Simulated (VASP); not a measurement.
# BaPPt (P2_13) in VASP: single point with PBEsol

Aim: the single point of BaPPt with PBEsol.

All numbers are computed with VASP 6.6.1; they aren't measurements. Logs are shortened: lines on timing, memory, paths and dates and some standing lists are left out, and cuts for length are marked.

## 1. The cell of the first run

It takes space group P2_13 (No. 198, cubic). The conventional cell has a = 6.503 Å, b = 6.503 Å, c = 6.503 Å, α = 90.00°, β = 90.00°, γ = 90.00°. Ba (site symmetry 3) has 7 P at 3.12 to 3.91 Å and 7 Pt at 3.27 to 3.60 Å and 6 Ba at 3.99 Å within 4.1 Å. P (site symmetry 3) has 3 Pt at 2.35 Å and 4 Ba at 3.12 to 3.25 Å within 3.3 Å. Within 3.1 Å of Pt (site symmetry 3) lie 3 P at 2.35 Å.

## 2. Single point, PBEsol

Contents of INCAR:

```
  PREC = Accurate
  ENCUT = 520
  EDIFF = 1E-7
  ISMEAR = 0
  SIGMA = 0.1
  LREAL = F
  LASPH = T
  NELM = 80
  ALGO = Normal
  ISIF = 2
  LWAVE = F
  LCHARG = F
  GGA = PS
  NBANDS = 62
```

Contents of KPOINTS:

```
Automatic mesh
0
Gamma
  6 6 6
```

Contents of POSCAR:

```
BaPPt
1.0
    6.5034578771      0.0000000000      0.0000000000
    0.0000000000      6.5034578771      0.0000000000
    0.0000000000      0.0000000000      6.5034578771
Ba P Pt
4 4 4
Direct
    0.6392255363      0.3607744637      0.8607744637
    0.3607744637      0.8607744637      0.6392255363
    0.1392255363      0.1392255363      0.1392255363
    0.8607744637      0.6392255363      0.3607744637
    0.5834624394      0.9165375606      0.0834624394
    0.0834624394      0.5834624394      0.9165375606
    0.9165375606      0.0834624394      0.5834624394
    0.4165375606      0.4165375606      0.4165375606
    0.1507983871      0.3492016129      0.6507983871
    0.6507983871      0.1507983871      0.3492016129
    0.8492016129      0.8492016129      0.8492016129
    0.3492016129      0.6507983871      0.1507983871
```

Potentials or basis: VASP PAW PBE potentials, release 64 (Ba_sv, P, Pt).

Command:

```console
$ cat potpaw_PBE.64/Ba_sv/POTCAR potpaw_PBE.64/P/POTCAR potpaw_PBE.64/Pt/POTCAR > POTCAR
$ mpirun -np 1 vasp_std > vasp.out
```

OUTCAR:

```text
PREC = Accurate
   ENCUT = 520
   EDIFF = 1E-7
   ISMEAR = 0
   LREAL = F
   LASPH = T
   NELM = 80
   ISIF = 2
   GGA = PS

 ion  position               nearest neighbor table
   1  0.639  0.361  0.861-   7 3.12   6 3.25   5 3.25   8 3.25  12 3.27  10 3.46  11 3.46   9 3.46
                             9 3.60  10 3.60  11 3.60   3 3.99   4 3.99   4 3.99   2 3.99   2 3.99
   2  0.361  0.861  0.639-   6 3.12   5 3.25   7 3.25   8 3.25  10 3.27   9 3.46  11 3.46  12 3.46
                            12 3.60   9 3.60  11 3.60   3 3.99   3 3.99   1 3.99   4 3.99   4 3.99
   3  0.139  0.139  0.139-   8 3.12   6 3.25   7 3.25   5 3.25  11 3.27  10 3.46   9 3.46  12 3.46
                             9 3.60  10 3.60  12 3.60   4 3.99   1 3.99   2 3.99   2 3.99   4 3.99
   4  0.861  0.639  0.361-   5 3.12   6 3.25   7 3.25   8 3.25   9 3.27  10 3.46  11 3.46  12 3.46
                            10 3.60  11 3.60  12 3.60   2 3.99   1 3.99   3 3.99   3 3.99   2 3.99
   5  0.583  0.917  0.083-  10 2.35  11 2.35  12 2.35   4 3.12   2 3.25   3 3.25   1 3.25
   6  0.083  0.583  0.917-   9 2.35  11 2.35  12 2.35   2 3.12   1 3.25   3 3.25   4 3.25
   7  0.917  0.083  0.583-   9 2.35  10 2.35  11 2.35   1 3.12   2 3.25   3 3.25   4 3.25
   8  0.417  0.417  0.417-   9 2.35  10 2.35  12 2.35   3 3.12   2 3.25   1 3.25   4 3.25
   9  0.151  0.349  0.651-   6 2.35   7 2.35   8 2.35   4 3.27   2 3.46   3 3.46   1 3.46   2 3.60
                             3 3.60   1 3.60
  10  0.651  0.151  0.349-   5 2.35   7 2.35   8 2.35   2 3.27   1 3.46   3 3.46   4 3.46   1 3.60
                             4 3.60   3 3.60
  11  0.849  0.849  0.849-   5 2.35   6 2.35   7 2.35   3 3.27   2 3.46   1 3.46   4 3.46   1 3.60
                             4 3.60   2 3.60
  12  0.349  0.651  0.151-   5 2.35   6 2.35   8 2.35   1 3.27   2 3.46   3 3.46   4 3.46   4 3.60
                             2 3.60   3 3.60

  LATTYP: Found a simple cubic cell.
 ALAT       =     6.5034578771

  Lattice vectors:

 A1 = (   6.5034578771,   0.0000000000,   0.0000000000)
 A2 = (   0.0000000000,   6.5034578771,   0.0000000000)
 A3 = (   0.0000000000,   0.0000000000,   6.5034578771)

Analysis of symmetry for initial positions (statically):
=====================================================================
 Subroutine PRICEL returns:
 Original cell was already a primitive cell.

 Routine SETGRP: Setting up the symmetry group for a
 simple cubic supercell.

 Subroutine GETGRP returns: Found 12 space group operations
 (whereof  3 operations were pure point group operations)
 out of a pool of 48 trial point group operations.

The static configuration has the point symmetry C_3 .
 The point group associated with its full space group is T   .

Analysis of symmetry for dynamics (positions and initial velocities):
=====================================================================
 Subroutine PRICEL returns:
 Original cell was already a primitive cell.

 Routine SETGRP: Setting up the symmetry group for a
 simple cubic supercell.

 Subroutine GETGRP returns: Found 12 space group operations
 (whereof  3 operations were pure point group operations)
 out of a pool of 48 trial point group operations.

The dynamic configuration has the point symmetry C_3 .
 The point group associated with its full space group is T   .

 Subroutine INISYM returns: Found 12 space group operations
 (whereof  3 operations are pure point group operations),
 and found     1 'primitive' translations

----------------------------------------------------------------------------------------

                                     Primitive cell

  volume of cell :     275.0635

  direct lattice vectors                    reciprocal lattice vectors
     6.503457877  0.000000000  0.000000000     0.153764354  0.000000000  0.000000000
     0.000000000  6.503457877  0.000000000     0.000000000  0.153764354  0.000000000
     0.000000000  0.000000000  6.503457877     0.000000000  0.000000000  0.153764354

  length of vectors
     6.503457877  6.503457877  6.503457877     0.153764354  0.153764354  0.153764354

  position of ions in fractional coordinates (direct lattice)
     0.639225536  0.360774464  0.860774464
     0.360774464  0.860774464  0.639225536
     0.139225536  0.139225536  0.139225536
[... 32 lines left out ...]

 Generating k-lattice:

  Cartesian coordinates                     Fractional coordinates (reciprocal lattice)
     0.025627392  0.000000000  0.000000000     0.166666667  0.000000000  0.000000000
     0.000000000  0.025627392  0.000000000     0.000000000  0.166666667  0.000000000
     0.000000000  0.000000000  0.025627392     0.000000000  0.000000000  0.166666667

  Length of vectors
     0.025627392  0.025627392  0.025627392

  Shift w.r.t. Gamma in fractional coordinates (k-lattice)
     0.000000000  0.000000000  0.000000000

 Subroutine IBZKPT returns following result:
 ===========================================

 Found     24 irreducible k-points:

 Following reciprocal coordinates:
            Coordinates               Weight
  0.000000  0.000000  0.000000      1.000000
  0.166667  0.000000  0.000000      6.000000
  0.333333  0.000000  0.000000      6.000000
  0.500000  0.000000  0.000000      3.000000
  0.166667  0.166667  0.000000     12.000000
  0.333333  0.166667  0.000000     12.000000
[... 16 lines left out ...]
  0.500000  0.500000  0.333333      6.000000
  0.500000  0.500000  0.500000      1.000000
   k-points           NKPTS =     24   k-points in BZ     NKDIM =     24   number of bands    NBANDS=     62
   number of dos      NEDOS =    301   number of ions     NIONS =     12
   total plane-waves  NPLWV = 110592
   dimension x,y,z NGX =    48 NGY =   48 NGZ =   48
   dimension x,y,z NGXF=    96 NGYF=   96 NGZF=   96
   ions per type =               4   4   4
   NGX,Y,Z   is equivalent  to a cutoff of  12.27, 12.27, 12.27 a.u.
   NGXF,Y,Z  is equivalent  to a cutoff of  24.54, 24.54, 24.54 a.u.
 SYSTEM =  unknown system
   PREC   = accura    normal or accurate (medium, high low for compatibility)
   ISTART =      0    job   : 0-new  1-cont  2-samecut
   ICHARG =      2    charge: 1-file 2-atom 10-const
   ISPIN  =      1    spin polarized calculation?
   LNONCOLLINEAR =      F non collinear calculations
   LSORBIT =      F    spin-orbit coupling
   LASPH  =      T    aspherical Exc in radial PAW
   ENCUT  =  520.0 eV  38.22 Ry    6.18 a.u.  12.09 12.09 12.09*2*pi/ulx,y,z
   NELM   =     80;   NELMIN=  2; NELMDL= -5     # of ELM steps
   EDIFF  = 0.1E-06   stopping-criterion for ELM
   LREAL  =      F    real-space projection
   EDIFFG = 0.1E-05   stopping-criterion for IOM
   NSW    =      0    number of steps for IOM
   IBRION =     -1    ionic relax: 0-MD 1-quasi-New 2-CG
   NFREE  =      0    steps in history (QN), initial steepest desc. (CG)
   ISIF   =      2    stress and relaxation
   ISYM   =      2    0-nonsym 1-usesym 2-fastsym
   POTIM  = 0.5000    time-step for ionic-motion
   TEBEG  =    0.0;   TEEND  =   0.0 temperature during run
   PSTRESS=    0.0 pullay stress
   NELECT =     100.0000    total number of electrons
   NUPDOWN=      -1.0000    fix difference up-down
   EMIN   =  10.00;   EMAX   =-10.00  energy-range for DOS
   EFERMI =   0.00;   METHOD = LEGACY
   ISMEAR =     0;   SIGMA  =   0.10  broadening in eV -4-tet -1-fermi 0-gaus
   EFERMI_NEDOS =   21; number of points for ismear=-14 and -15
   IALGO  =     38    algorithm
   IMIX   =      4    mixing-type and parameters
     AMIX     =   0.40;   BMIX     =  1.00
     AMIX_MAG =   1.60;   BMIX_MAG =  1.00
  volume/ion in A,a.u.               =      22.92       154.69
  Fermi-wavevector in a.u.,A,eV,Ry     =   1.168415  2.207984 18.574590  1.365194
  Thomas-Fermi vector in A             =   2.304902
   LORBIT       =      0    0 simple, 1 ext, 2 COOP (PROOUT), +10 PAW based schemes
   GGA     = PS    functional components
   LHFCALC =     F    Hartree Fock is set to
   AEXX    =    0.0000 exact exchange contribution
   IVDW    =     0    specifies the selected vdW correction
   LEPSILON=     F    determine dielectric tensor
   LRPA    =     F    only Hartree local field effects (RPA)
 non-spin polarized calculation
 Gauss-broadening in eV      SIGMA  =   0.10
  energy-cutoff  :      520.00
  volume of cell :      275.06
 maximum number of plane-waves:      7442
   NGX = 25   NGY = 25   NGZ = 25

 number of electron     100.0000015 magnetization

 Free energy of the ion-electron system (eV)
  ---------------------------------------------------
  ext. energy  EPLUGINS =         0.00000000
  ---------------------------------------------------
  free energy    TOTEN  =       -72.81341496 eV

  energy without entropy =      -72.79171199  energy(sigma->0) =      -72.80256347

 E-fermi :   6.1621     XC(G=0): -10.6273

 val. band max:        6.1426434736   @ k =   0.5000   0.5000   0.3333
 cond. band min:       6.1858062236   @ k =   0.1667   0.1667   0.0000
 fundamental gap:      0.0431627500
 Fermi energy:         6.1621402943

 k-point     1 :       0.0000    0.0000    0.0000
  band No.  band energies     occupation
      1     -21.5808      2.00000
      2     -21.4570      2.00000
      3     -21.4570      2.00000
      4     -21.4570      2.00000
      5      -7.3632      2.00000
      6      -7.3632      2.00000
[... 1549 lines left out ...]
     61       9.4663      0.00000
     62       9.4663      0.00000

------------------------ aborting loop because EDIFF is reached ----------------------------------------

  FORCE on cell =-STRESS in cart. coord.  units (eV):
  Direction    XX          YY          ZZ          XY          YZ          ZX
  --------------------------------------------------------------------------------------
  -------------------------------------------------------------------------------------
  Total        1.3699687      1.3699687      1.3699687     -0.0000000      0.0000000      0.0000000
  in kB        7.9797307      7.9797307      7.9797307     -0.0000000      0.0000000      0.0000000
  external PRESSURE =       7.9797307 kB  Pullay stress =       0.0000000 kB

 VOLUME and BASIS-vectors are now :
 -----------------------------------------------------------------------------
  energy-cutoff  :      520.00
  volume of cell :      275.06
      direct lattice vectors                 reciprocal lattice vectors
     6.503457877  0.000000000  0.000000000     0.153764354  0.000000000  0.000000000
     0.000000000  6.503457877  0.000000000     0.000000000  0.153764354  0.000000000
     0.000000000  0.000000000  6.503457877     0.000000000  0.000000000  0.153764354

 POSITION                                       TOTAL-FORCE (eV/Angst)
 -----------------------------------------------------------------------------------
      4.15718      2.34628      5.59801         0.009506     -0.009506     -0.009506
      2.34628      5.59801      4.15718        -0.009506     -0.009506      0.009506
      0.90545      0.90545      0.90545         0.009506      0.009506      0.009506
      5.59801      4.15718      2.34628        -0.009506      0.009506     -0.009506
      3.79452      5.96066      0.54279         0.008153     -0.008153      0.008153
      0.54279      3.79452      5.96066         0.008153      0.008153     -0.008153
      5.96066      0.54279      3.79452        -0.008153      0.008153      0.008153
      2.70893      2.70893      2.70893        -0.008153     -0.008153     -0.008153
      0.98071      2.27102      4.23244         0.007001     -0.007001      0.007001
      4.23244      0.98071      2.27102         0.007001      0.007001     -0.007001
      5.52275      5.52275      5.52275        -0.007001     -0.007001     -0.007001
      2.27102      4.23244      0.98071        -0.007001      0.007001      0.007001
 -----------------------------------------------------------------------------------
    total drift:                               -0.000000     -0.000000     -0.000000

  FREE ENERGIE OF THE ION-ELECTRON SYSTEM (eV)
  ---------------------------------------------------
  free  energy   TOTEN  =       -72.8134149552 eV

  energy  without entropy=      -72.7917119902  energy(sigma->0) =      -72.80256347
```

Run time: 9.7 min. Hardware: 1 thread of Intel Xeon Platinum 8488C (Sapphire Rapids), shared host; peak memory 0.53 GiB.

Results:

```yaml
Free_energy: -72.8134 eV
Pressure: 0.8 GPa
Largest_force: 0.016 eV/Å
Band_gap_on_the_k_mesh: zero (bands 50 and 51 overlap by 0.58 eV)
```

Forces in eV/Å, atoms in the order of the input:
```
Ba   0.010 -0.010 -0.010
Ba  -0.010 -0.010  0.010
Ba   0.010  0.010  0.010
Ba  -0.010  0.010 -0.010
P    0.008 -0.008  0.008
P    0.008  0.008 -0.008
P   -0.008  0.008  0.008
P   -0.008 -0.008 -0.008
Pt   0.007 -0.007  0.007
Pt   0.007  0.007 -0.007
Pt  -0.007 -0.007 -0.007
Pt  -0.007  0.007  0.007
```

Caveat: the PAW data sets were made with another functional, which shifts forces and pressure a little; spin-orbit coupling is left out, which moves the levels of the heavy elements.

The gap in the log of VASP goes by the Fermi energy; the results here count the filled bands.